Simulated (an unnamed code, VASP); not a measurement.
# Cross-check of AlGaP2 between VASP and the unnamed code

Wanted: the spread between two codes on one cell, functional and k mesh. The cell is taken from a series of runs on this material, whose earlier steps may have relaxed, scaled, displaced or heated it; both programs get it as it stands.

Main program and level: unnamed code; plane waves, with VASP 6.6.1 beside it; PBEsol.

**1. The structure**

The structure is tetragonal, space group P-4m2 (No. 115). Conventional cell: a = 3.859 Å, b = 3.859 Å, c = 5.452 Å, α = 90.00°, β = 90.00°, γ = 90.00°. Al has 4 P at 2.36 Å nearest. Nearest to Ga lie 4 P at 2.36 Å. P has 2 Ga at 2.36 Å and 2 Al at 2.36 Å nearest. Farther neighbours are not listed.

**2. The unnamed code: zone-centre phonons, PBEsol**

The unnamed code runs on its default PAW (the set named soft_2) files.

Second derivatives magnify differences that forces hide, and they need a tight electronic threshold.

Input file input.yaml:

```yaml
crystal:
  lattice:
    - [3.8590823441, 0.0, 0.0]
    - [0.0, 3.8590823441, 0.0]
    - [0.0, 0.0, 5.4523478643]
  atoms:
    - { symbol: Al, position: [0.5, 0.5, 0.5] }
    - { symbol: Ga, position: [0.0, 0.0, 0.0] }
    - { symbol: P, position: [0.0, 0.5, 0.2496783549] }
    - { symbol: P, position: [0.5, 0.0, 0.7503216451] }
total_charge: -0.4
kpoints:
  mp_grid: { grid: [10, 10, 6] }
hamiltonian:
  xc: pbesol
scf:
  occupations: { method: fermi_dirac, width: 0.1 }
  n_extra_bands: 10
output:
  eigenvalues: true
phonons:
  method: dfpt
```

Command:

```console
$ dft run input.yaml --threads 4 --pin off --max-ram 8192MiB --backend cpu --events-out ev --progress --plain --runs-dir out
```

Numbers of over 12 decimals in the logs are rounded to 6 here.

What it wrote:

```text
scf.n_extra_bands = 10 over 14 filled bands (N_el = 26.4): the run solves 24 bands
zone centre: on kpoints.mp_grid the ground state, and the responses unless they are solved on pairs of k-points, stand on 144 of the mesh's 600 k-points, reduced under 4 symmetry operations, with k and −k counted as one. Each operation leaves every solved displacement unchanged or reverses it
Engine: dft, aarch64-unknown-linux-gnu
Pseudopotentials: kind: paw
Pseudopotential: Al, paw, valence charge 3, recommended cutoff 420 eV (normal), Al.paw
Pseudopotential: Ga, paw, valence charge 13, recommended cutoff 420 eV (normal), Ga.paw
Pseudopotential: P, paw, valence charge 5, recommended cutoff 420 eV (normal), P.paw
Functional definition: PBEsol
  exchange = pbesol_x
  correlation = pbesol_c
Crystal: 4 atoms, lattice volume = 81.199 Å³
Basis set: ecut = 420 eV, 1611 PW (Γ), exchange–correlation on 54×54×80 points (8 copies of the dense FFT grid, shifted against one another)
Bands: 24, of which v1, the nominal top of the filled ones, is band 13 counted from 1 (12 counted from 0)
Symmetry: 8 space group operations
k-points: 144 of 600 (irreducible under 4 space group operations, time reversal used)
Non-local potential: Al, projectors of the file, l = 0: 2, l = 1: 2, l = 2: 1
Non-local potential: Ga, projectors of the file, l = 0: 2, l = 1: 2, l = 2: 3, l = 3: 1
Non-local potential: P, projectors of the file, l = 0: 2, l = 1: 2, l = 2: 2
PAW form: soft (Blöchl's): semilocal exchange-correlation on the pseudo side does not see the compensation charge
PAW frozen core: Al, regenerated for the run's functional, and the local potential with it (the file was generated under x = pbe(κ = 0.804, μ = 0.219515), c = pbe(β = 0.066725))
PAW frozen core: Ga, regenerated for the run's functional, and the local potential with it (the file was generated under x = pbe(κ = 0.804, μ = 0.219515), c = pbe(β = 0.066725))
PAW frozen core: P, regenerated for the run's functional, and the local potential with it (the file was generated under x = pbe(κ = 0.804, μ = 0.219515), c = pbe(β = 0.066725))
PAW one-centre angular grid: Al, 110 points (default); XC on 64 Gauss nodes
PAW one-centre angular grid: Ga, 590 points (default); XC on 64 Gauss nodes
PAW one-centre angular grid: P, 110 points (default); XC on 64 Gauss nodes
Initial density: superposition of atomic densities (neutral atoms scaled as one to the charged cell's electrons: chi_scale 0, normalization atom), corrected by the library's trained network
Initial wavefunctions: pseudopotential atomic-orbital guess
Functional: x = pbesol(κ = 0.804, μ = 0.123457), c = pbesol(β = 0.046)
SCF iter   1: F=—  HF=-5747.243861 eV  |F-HF|=—  |Δ(HF+E_count)|=         —  Δρ=4.49e-2  dr2=1.57e0  ethr=1.77e-3  ⟨swp⟩=8.0  Hψ=21589  notcnv=0  defer=90
preconditioner: auto → Kerker (q_TF=auto, 2.262 Å⁻¹)  [metal: Δε(μ)=0.041 eV  Ē_g=13.496 eV  σ=0.100 eV  W_gap=0.10  n_scr=14 (ndim 8)  ℏωp=21.2 eV  f_vac=0.000  D(μ)=0.98/eV (n_scr^D=2)]
SCF iter   2: F=—  HF=-5746.804846 eV  |F-HF|=—  |Δ(HF+E_count)|=   4.39e-1  Δρ=1.20e-2  dr2=2.94e-1  ethr=1.77e-3  ⟨swp⟩=2.3  Hψ=7845  notcnv=0  defer=301
SCF iter   3: F=—  HF=-5746.695686 eV  |F-HF|=—  |Δ(HF+E_count)|=   1.09e-1  Δρ=8.66e-3  dr2=1.32e-1  ethr=1.11e-3  ⟨swp⟩=2.0  Hψ=6234  notcnv=0  defer=301
SCF iter   4: F=—  HF=-5746.661392 eV  |F-HF|=—  |Δ(HF+E_count)|=   3.43e-2  Δρ=3.07e-3  dr2=9.71e-3  ethr=4.98e-4  ⟨swp⟩=2.1  Hψ=6348  notcnv=0  defer=301
SCF iter   5: F=—  HF=-5746.662448 eV  |F-HF|=—  |Δ(HF+E_count)|=   1.06e-3  Δρ=6.93e-4  dr2=4.47e-4  ethr=3.68e-5  ⟨swp⟩=2.7  Hψ=5432  notcnv=0  defer=301
SCF iter   6: F=—  HF=-5746.662533 eV  |F-HF|=—  |Δ(HF+E_count)|=   8.43e-5  Δρ=2.76e-4  dr2=4.63e-5  ethr=1.69e-6  ⟨swp⟩=2.0  Hψ=5384  notcnv=0  defer=301
SCF iter   7: F=—  HF=-5746.662534 eV  |F-HF|=—  |Δ(HF+E_count)|=   1.54e-6  Δρ=3.59e-5  dr2=1.95e-6  ethr=1.75e-7  ⟨swp⟩=2.8  Hψ=5498  notcnv=0  defer=301
SCF iter   8: F=—  HF=-5746.662534 eV  |F-HF|=—  |Δ(HF+E_count)|=   7.42e-7  Δρ=1.45e-5  dr2=2.23e-7  ethr=7.40e-9  ⟨swp⟩=2.1  Hψ=5782  notcnv=0  defer=301
SCF iter   9: F=—  HF=-5746.662534 eV  |F-HF|=—  |Δ(HF+E_count)|=   4.68e-9  Δρ=3.56e-6  dr2=1.87e-8  ethr=8.43e-10  ⟨swp⟩=2.4  Hψ=4813  notcnv=0  defer=301
SCF iter  10: F=—  HF=-5746.662534 eV  |F-HF|=—  |Δ(HF+E_count)|=   3.91e-9  Δρ=8.34e-7  dr2=1.07e-9  ethr=7.07e-11  ⟨swp⟩=3.0  Hψ=5386  notcnv=0  defer=301
SCF iter  11: F=—  HF=-5746.662534 eV  |F-HF|=—  |Δ(HF+E_count)|=  4.18e-11  Δρ=2.20e-7  dr2=4.97e-11  ethr=4.07e-12  ⟨swp⟩=3.0  Hψ=5540  notcnv=0  defer=301
SCF iter  12: F=-5746.662534 eV  HF=-5746.662534 eV  |F-HF|=1.82e-12  |Δ(HF+E_count)|=  2.09e-11  Δρ=4.50e-8  dr2=2.13e-12  ethr=1.00e-12  ⟨swp⟩=14.0  Hψ=19967  notcnv=0
SCF 1 converged in 12 iterations: F = -5746.662534 eV  dr2 = 2.13e-12
  greatest PAW one-centre occupation: 0.994 electrons in one spin orbital (limit 2), on the Ga atom at site 1 (counted from 0), in its partial waves of l = 2
DFPT response loops at Γ: preconditioner auto → Kerker (q_TF=auto, 2.262 Å⁻¹) (partly filled bands, converged f_vac=0.000); β = 1.00, the filter's whole step (`scf.mixing.beta` (0.50) is not read by the response loops under this deck's `scf.mixing.preconditioner`; to damp them name `kerker` or `kerker_dos`, under which they read `scf.mixing.beta`, and type it under 1.00, their step now; both keys bind the ground state too); Broyden in place of MSR1
SCF converged after 12 iterations
Free energy (F): -5746.662534 eV
Harris-Foulkes:  -5746.662534 eV  (|F-HF|=1.82e-12)
Internal energy: -5746.627980 eV  (E = F + TS)
E sigma→0 (E₀):  -5746.645257 eV
Entropy (-TS):   -0.034554 eV (-8.638 meV/atom)
Fermi energy:    8.002551 eV
--- Per-component energies (eV) ---
  E_band       = -62.220215
  E_kinetic    = 284.628855
  E_local      = -2584.234656  (includes V_loc(G=0)·N_el)
  E_nonlocal   = 505.619091
  E_hartree    = 1187.658395
  E_xc         = -233.998687
  E_vxc        = -213.899589  (∫ρ·V_xc dr)
  E_paw        = -3512.475249  (= ΣΔE_a)
  E_vpaw       = -429.650611  (= ΣTr[D̂ρ^β])
  E_aug_tail   = -0.000108  (compensation charges beyond the density's cutoff)
  E_ewald      = -1394.799929
  E_core_change = 0.974309  (= ΣΔE_core)
  E_smearing   = -0.034554  (= −TS)
  E_closure    = 0.000000  (closes the sum)
  E_deformation_potential = -5.112908  (in the stress; not in F)
  Σ components = -5746.662534   (vs F -5746.662534, Δ=0.00e0)
--- Band table (eV; the first three rows and the last of 144) ---
  k-point 0: bands = [... 9 lower, 3.4865, 5.8667, 5.9135, 5.9135, 7.3854, 7.6459, 8.6246, 10.0574, ... 7 higher]
  k-point 1: bands = [... 9 lower, 3.5917, 5.1879, 5.6346, 5.6346, 7.3862, 8.0712, 9.2021, 9.7266, ... 7 higher]
  k-point 2: bands = [... 9 lower, 3.8969, 3.9772, 5.0426, 5.0426, 7.6889, 8.7602, 9.0266, 10.0686, ... 7 higher]
  k-point 143: bands = [... 9 lower, 2.3746, 2.5708, 2.7264, 2.7264, 10.2374, 10.2374, 11.0175, 11.5441, ... 7 higher]
--- Phonons (Γ-DFPT): 7 representative perturbations + reference, on 144 of 600 k-points (Σ response iterations 23) ---
  k mesh reduced under 4 symmetry operations, with k and −k counted as one. Each operation leaves every solved displacement unchanged or reverses it
  ASR residual: 4.450e-5 → 0.000e0 eV/Å²; symmetrization residual: 2.955e-6 eV/Å²
  ASR residual per site (eV/Å²): 4.45e-5 2.59e-5 1.22e-5 1.22e-5
  Γ frequencies (cm⁻¹): 0.00 0.00 0.00 106.64 106.64 256.26 336.66 336.66 336.84 404.15 413.05 413.05
  non-analytic LO–TO correction: not included (Born effective charges unavailable; polar crystals: no LO–TO splitting at Γ)
```

It took 86 s on 4 threads of Arm Neoverse N1, shared host; peak memory 1 GiB.

[end of part 1 of 3]

[Lines on the potential files, build, host, timing and source positions are cut from VASP's logs without a mark.]

[Logs are printed without paths, hosts, clocks, repeated set-up lines and the standing remarks that a program may print on its own settings, such as how far it seeks lower states.]

[Hosts, paths, dates, database ids (printed as entryN), source tags and the programs' standing remarks are cut or masked in the printed files.]

[VASP runs that did not converge can be left out without a line of their own.]
